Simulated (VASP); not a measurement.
# Be3N2 (R3m) in VASP: a series of runs

Be3N2 is run at these levels: PBEsol; tasks: single point.

Everything below comes from runs of VASP 6.6.1. Logs are shortened: lines on timing, memory, paths and dates and some standing lists are left out, and cuts for length are marked.

### 1 The cell of the first run

The structure is trigonal, space group R3m (No. 160). Conventional cell: a = 2.742 Å, b = 2.742 Å, c = 14.095 Å, α = 90.00°, β = 90.00°, γ = 120.00°. Within 2.2 Å of Be (site symmetry 3m) lie 4 N at 1.59 to 2.12 Å and 3 Be at 2.15 Å. Within 2.2 Å of Be (site symmetry 3m) lie 4 N at 1.60 to 1.78 Å and 3 Be at 2.16 Å. Be (site symmetry 3m) has 4 N at 1.63 to 1.72 Å and 6 Be at 2.15 to 2.16 Å within 2.2 Å. N (site symmetry 3m) has 5 Be at 1.59 to 1.63 Å within 2.1 Å. N (site symmetry 3m) has 7 Be at 1.72 to 2.12 Å within 2.3 Å.

### 2 Single point, PBEsol

INCAR reads:

```
PREC = Accurate ; ENCUT = 520
EDIFF = 1E-6 ; ISMEAR = 0
SIGMA = 0.01 ; LREAL = False
LASPH = True ; NELM = 80
ALGO = Normal ; ISIF = 2
LWAVE = False ; LCHARG = True
GGA = PS ; LELF = True
LVHAR = True ; NBANDS = 16
```

KPOINTS reads:

```
Automatic mesh
0
Gamma
  8 8 8
```

POSCAR reads:

```
Be3N2
1.0
    1.3708066557      0.7914357858      4.6982798912
   -1.3708066557      0.7914357858      4.6982798912
    0.0000000000     -1.5828715716      4.6982798912
Be N
3 2
Direct
    0.8590010000      0.8590010000      0.8590010000
    0.3176950000      0.3176950000      0.3176950000
    0.0888070000      0.0888070000      0.0888070000
    0.2041630000      0.2041630000      0.2041630000
    0.7084350000      0.7084350000      0.7084350000
```

Potentials or basis: VASP PAW PBE potentials, release 64 (Be, N).

Command:

```console
> cat potpaw_PBE.64/Be/POTCAR potpaw_PBE.64/N/POTCAR > POTCAR
> mpirun -np 1 vasp_std > vasp.out
```

OUTCAR:

```text
PREC = Accurate
   ENCUT = 520
   EDIFF = 1E-6
   ISMEAR = 0
   LREAL = False
   LASPH = True
   NELM = 80
   ISIF = 2
   GGA = PS

 ion  position               nearest neighbor table
   1  0.859  0.859  0.859-   4 1.59   4 1.59   4 1.59   3 2.15   3 2.15   3 2.15   2 2.37   2 2.37
                             2 2.37
   2  0.318  0.318  0.318-   4 1.60   5 1.78   5 1.78   5 1.78   3 2.16   3 2.16   3 2.16   1 2.37
                             1 2.37   1 2.37
   3  0.089  0.089  0.089-   4 1.63   5 1.72   5 1.72   5 1.72   1 2.15   1 2.15   1 2.15   2 2.16
                             2 2.16   2 2.16
   4  0.204  0.204  0.204-   1 1.59   1 1.59   1 1.59   2 1.60   3 1.63
   5  0.708  0.708  0.708-   3 1.72   3 1.72   3 1.72   2 1.78   2 1.78   2 1.78

  LATTYP: Found a trigonal (rhomboedric) cell.
 ALAT       =     4.9577530623
 COS(alpha) =     0.8470981383

  Lattice vectors:

 A1 = (   1.3708066557,   0.7914357858,   4.6982798912)
 A2 = (  -1.3708066557,   0.7914357858,   4.6982798912)
 A3 = (   0.0000000000,  -1.5828715716,   4.6982798912)

Analysis of symmetry for initial positions (statically):
=====================================================================
 Subroutine PRICEL returns:
 Original cell was already a primitive cell.

 Routine SETGRP: Setting up the symmetry group for a
 trigonal (rhombohedral) supercell.

 Subroutine GETGRP returns: Found  6 space group operations
 (whereof  6 operations were pure point group operations)
 out of a pool of 12 trial point group operations.

The static configuration has the point symmetry C_3v.

Analysis of symmetry for dynamics (positions and initial velocities):
=====================================================================
 Subroutine PRICEL returns:
 Original cell was already a primitive cell.

 Routine SETGRP: Setting up the symmetry group for a
 trigonal (rhombohedral) supercell.

 Subroutine GETGRP returns: Found  6 space group operations
 (whereof  6 operations were pure point group operations)
 out of a pool of 12 trial point group operations.

The dynamic configuration has the point symmetry C_3v.

 Subroutine INISYM returns: Found  6 space group operations
 (whereof  6 operations are pure point group operations),
 and found     1 'primitive' translations

----------------------------------------------------------------------------------------

                                     Primitive cell

  volume of cell :      30.5831

[... 93 lines left out ...]
   NELM   =     80;   NELMIN=  2; NELMDL= -5     # of ELM steps
   EDIFF  = 0.1E-05   stopping-criterion for ELM
   LREAL  =      F    real-space projection
   EDIFFG = 0.1E-04   stopping-criterion for IOM
   NSW    =      0    number of steps for IOM
   IBRION =     -1    ionic relax: 0-MD 1-quasi-New 2-CG
   NFREE  =      0    steps in history (QN), initial steepest desc. (CG)
   ISIF   =      2    stress and relaxation
   ISYM   =      2    0-nonsym 1-usesym 2-fastsym
   POTIM  = 0.5000    time-step for ionic-motion
   TEBEG  =    0.0;   TEEND  =   0.0 temperature during run
   PSTRESS=    0.0 pullay stress
   NELECT =      16.0000    total number of electrons
   NUPDOWN=      -1.0000    fix difference up-down
   EMIN   =  10.00;   EMAX   =-10.00  energy-range for DOS
   EFERMI =   0.00;   METHOD = LEGACY
   ISMEAR =     0;   SIGMA  =   0.01  broadening in eV -4-tet -1-fermi 0-gaus
   EFERMI_NEDOS =   21; number of points for ismear=-14 and -15
   IALGO  =     38    algorithm
   IMIX   =      4    mixing-type and parameters
     AMIX     =   0.40;   BMIX     =  1.00
     AMIX_MAG =   1.60;   BMIX_MAG =  1.00
  volume/ion in A,a.u.               =       6.12        41.28
  Fermi-wavevector in a.u.,A,eV,Ry     =   1.319130  2.492794 23.675539  1.740103
  Thomas-Fermi vector in A             =   2.449050
   LORBIT       =      0    0 simple, 1 ext, 2 COOP (PROOUT), +10 PAW based schemes
   GGA     = PS    functional components
   LHFCALC =     F    Hartree Fock is set to
   AEXX    =    0.0000 exact exchange contribution
   IVDW    =     0    specifies the selected vdW correction
   LEPSILON=     F    determine dielectric tensor
   LRPA    =     F    only Hartree local field effects (RPA)
 non-spin polarized calculation
 Gauss-broadening in eV      SIGMA  =   0.01
  energy-cutoff  :      520.00
  volume of cell :       30.58
 maximum number of plane-waves:       835
 NGX is ok and might be reduce to    40
   NGX = 19   NGY = 19   NGZ = 19

 number of electron      16.0000001 magnetization

 Free energy of the ion-electron system (eV)
  ---------------------------------------------------
  ext. energy  EPLUGINS =         0.00000000
  ---------------------------------------------------
  free energy    TOTEN  =       -34.44816197 eV

  energy without entropy =      -34.44816197  energy(sigma->0) =      -34.44816197

 E-fermi :   7.0409     XC(G=0): -11.9838

 val. band max:        6.9353907130   @ k =   0.0000   0.0000   0.0000
 cond. band min:       9.6282350583   @ k =   0.5000   0.5000   0.0000
 fundamental gap:      2.6928443452
 Fermi energy:         7.0409038211

 k-point     1 :       0.0000    0.0000    0.0000
  band No.  band energies     occupation
      1     -10.2980      2.00000
      2      -7.7821      2.00000
      3      -1.4254      2.00000
      4       5.6030      2.00000
      5       5.6030      2.00000
      6       6.4175      2.00000
[... 433 lines left out ...]
      3       0.1388      2.00000
      4       2.1990      2.00000
      5       4.0090      2.00000
      6       4.5496      2.00000
[... 8 lines left out ...]
     15      20.8725      0.00000
     16      20.8816      0.00000

 [... further k-points ...]
[... 5 lines left out ...]
  --------------------------------------------------------------------------------------
  -------------------------------------------------------------------------------------
  Total        5.3290929      5.3290955      4.6838670      0.0000000      0.0000000      0.0000000
  in kB      279.1784238    279.1785607    245.3765810      0.0000000      0.0000000      0.0000000
  external PRESSURE =     267.9111885 kB  Pullay stress =       0.0000000 kB

 VOLUME and BASIS-vectors are now :
 -----------------------------------------------------------------------------
  energy-cutoff  :      520.00
  volume of cell :       30.58
      direct lattice vectors                 reciprocal lattice vectors
     1.370806656  0.791435786  4.698279891     0.364748740  0.210587731  0.070947951
    -1.370806656  0.791435786  4.698279891    -0.364748740  0.210587731  0.070947951
     0.000000000 -1.582871572  4.698279891     0.000000000 -0.421175463  0.070947951

 POSITION                                       TOTAL-FORCE (eV/Angst)
 -----------------------------------------------------------------------------------
      0.00000      0.00000     12.10748         0.000000     -0.000000     -0.158129
      0.00000      0.00000      4.47786         0.000000      0.000000      0.182818
      0.00000      0.00000      1.25172         0.000000     -0.000000     -0.099861
      0.00000      0.00000      2.87764         0.000000      0.000000      0.194543
      0.00000      0.00000      9.98528         0.000000     -0.000000     -0.119371
 -----------------------------------------------------------------------------------
    total drift:                                0.000000     -0.000011      0.000202

  FREE ENERGIE OF THE ION-ELECTRON SYSTEM (eV)
  ---------------------------------------------------
  free  energy   TOTEN  =       -34.4481619677 eV

  energy  without entropy=      -34.4481619677  energy(sigma->0) =      -34.44816197
```

stdout:

```text
POSCAR found type information on POSCAR BeN
 POSCAR found :  2 types and       5 ions
 scaLAPACK will be used
 -----------------------------------------------------------------------------
|                                                                             |
|                                                                             |
|     You enforced a specific xc type in the INCAR file but a different       |
|     I HOPE YOU KNOW WHAT YOU ARE DOING!                                     |
|                                                                             |
 -----------------------------------------------------------------------------

 LDA part: xc-table for (Slater+PW92), standard interpolation
 POSCAR, INCAR and KPOINTS ok, starting setup
 FFT: planning ... GRIDC
 FFT: planning ... GRID_SOFT
 FFT: planning ... GRID
 WAVECAR not read
 entering main loop
```

Wall time 96 s (1 thread of AMD EPYC 7R13 (Zen 3), shared host); peak memory 0.2 GiB.

What came out:

```yaml
Free_energy: -34.4482 eV
Pressure: 26.8 GPa
Largest_force: 0.195 eV/Å
Band_gap_on_the_k_mesh: 2.69 eV (least direct gap 3.90 eV)
```

Forces on the atoms (eV/Å):
```
Be   0.000  0.000 -0.158
Be   0.000  0.000  0.183
Be   0.000  0.000 -0.100
N    0.000  0.000  0.195
N    0.000  0.000 -0.119
```

Stress tensor (GPa, compression positive):
```
27.92  0.00  0.00
 0.00 27.92  0.00
 0.00  0.00 24.54
```

Caveat: the cell stands under pressure; the PAW data sets were made with another functional, which shifts forces and pressure a little. A k mesh can miss the band edges.

### 3 Single point, PBEsol

This run uses another cell than the first one, of 6.29 Å³/atom.

INCAR reads:

```
SYSTEM = Be3N2
PREC = Accurate
ENCUT = 520
EDIFF = 1E-6
ISMEAR = 0
SIGMA = 0.01
LREAL = .False.
LASPH = .True.
NELM = 60
ALGO = Normal
ISIF = 2
LWAVE = .False.
LCHARG = .False.
GGA = PS
NBANDS = 16
```

KPOINTS reads:

```
Automatic mesh
0
Gamma
  8 8 8
  0 0 0
```

POSCAR: that of step 2 with these lines changed.

```diff
@@ -2,5 +2,5 @@
 1.0
-    1.3708066557      0.7914357858      4.6982798912
-   -1.3708066557      0.7914357858      4.6982798912
-    0.0000000000     -1.5828715716      4.6982798912
+    1.3833835661      0.7986970702      4.7413857843
+   -1.3833835661      0.7986970702      4.7413857843
+    0.0000000000     -1.5973941403      4.7413857843
 Be N
```

Potentials or basis: VASP PAW PBE potentials, release 64 (Be, N).

Command:

```console
> cat potpaw_PBE.64/Be/POTCAR potpaw_PBE.64/N/POTCAR > POTCAR
> mpirun -np 1 vasp_std > vasp.out
```

Wall time 1.7 min (1 thread of AMD EPYC 7R13 (Zen 3), shared host); peak memory 0.2 GiB.

Results (log left out):

- Free energy: -34.5689 eV
- Pressure: 18.7 GPa
- Largest force: 0.141 eV/Å
- Band gap on the k mesh: 2.68 eV (least direct gap 3.85 eV)

Forces on the atoms (eV/Å):
```
Be   0.000  0.000 -0.112
Be   0.000  0.000  0.121
Be   0.000  0.000 -0.064
N    0.000  0.000  0.141
N    0.000  0.000 -0.087
```

Stress tensor (GPa, compression positive):
```
19.51  0.00  0.00
 0.00 19.51  0.00
 0.00  0.00 16.99
```

Levels at points of the mesh, in eV from the valence-band top:
```
           k point  band 4  band 5  band 6  band 7  band 8  band 9  band 10  band 11  band 12  band 13
(0.00, 0.00, 0.00)   -1.30   -1.30   -0.50    0.00    0.00    6.78     8.30     8.56     8.56    11.40
(0.50, 0.00, 0.00)   -5.54   -3.97   -3.35   -3.26   -2.28    5.62     6.79    10.91    11.06    12.26
(0.50, 0.50, 0.00)   -6.04   -3.79   -3.76   -1.45   -1.17    2.68     7.86     9.59     9.86    11.66
(0.50, 0.50, 0.50)   -3.73   -1.06   -1.06   -0.37   -0.37    7.70     9.39     9.39     9.44    10.59
```

Caveat: the cell stands under pressure; the PAW data sets were made with another functional, which shifts forces and pressure a little. A k mesh can miss the band edges.

### 4 Single point, PBEsol

This run uses another cell than the first one, of 6.46 Å³/atom.

INCAR reads:

```
SYSTEM = Be3N2
  PREC = Accurate
  ENCUT = 520
  EDIFF = 1E-6
  ISMEAR = 0
  SIGMA = 0.01
  LREAL = .FALSE.
  LASPH = .TRUE.
  NELM = 100
  ALGO = Normal
  ISIF = 2
  LWAVE = .FALSE.
  LCHARG = .FALSE.
  GGA = PS
  NBANDS = 16
```

KPOINTS reads:

```
Automatic mesh
0
G
  8 8 8
  0 0 0
```

POSCAR: that of step 3 with these lines changed.

```diff
@@ -2,5 +2,5 @@
 1.0
-    1.3833835661      0.7986970702      4.7413857843
-   -1.3833835661      0.7986970702      4.7413857843
-    0.0000000000     -1.5973941403      4.7413857843
+    1.3957358587      0.8058286714      4.7837218260
+   -1.3957358587      0.8058286714      4.7837218260
+    0.0000000000     -1.6116573427      4.7837218260
 Be N
```

Command:

```console
> cat potpaw_PBE.64/Be/POTCAR potpaw_PBE.64/N/POTCAR > POTCAR
> mpirun -np 1 vasp_std > vasp.out
```

It took 72 s on 1 thread of AMD EPYC 7R13 (Zen 3), shared host; peak memory 0.2 GiB.

The run converged. Its results:

- Free energy: -34.6491 eV
- Pressure: 11.5 GPa
- Largest force: 0.092 eV/Å
- Band gap on the k mesh: 2.66 eV (least direct gap 3.80 eV)

Forces on the atoms (eV/Å):
```
Be   0.000  0.000 -0.069
Be   0.000  0.000  0.063
Be   0.000  0.000 -0.030
N    0.000  0.000  0.092
N    0.000  0.000 -0.057
```

Stress tensor (GPa, compression positive):
```
12.03  0.00  0.00
 0.00 12.03  0.00
 0.00  0.00 10.29
```

Levels at points of the mesh, in eV from the valence-band top:
```
           k point  band 6  band 7  band 8  band 9  band 10  band 11
(0.00, 0.00, 0.00)   -0.49    0.00    0.00    6.49     8.10     8.45
(0.50, 0.00, 0.00)   -3.27   -3.17   -2.22    5.54     6.70    10.67
(0.50, 0.50, 0.00)   -3.67   -1.41   -1.13    2.66     7.77     9.30
(0.50, 0.50, 0.50)   -1.03   -0.36   -0.36    7.42     9.19     9.26
```

Caveat: the cell stands under pressure; the PAW data sets were made with another functional, which shifts forces and pressure a little.

(Continued in part 2 of 2.)
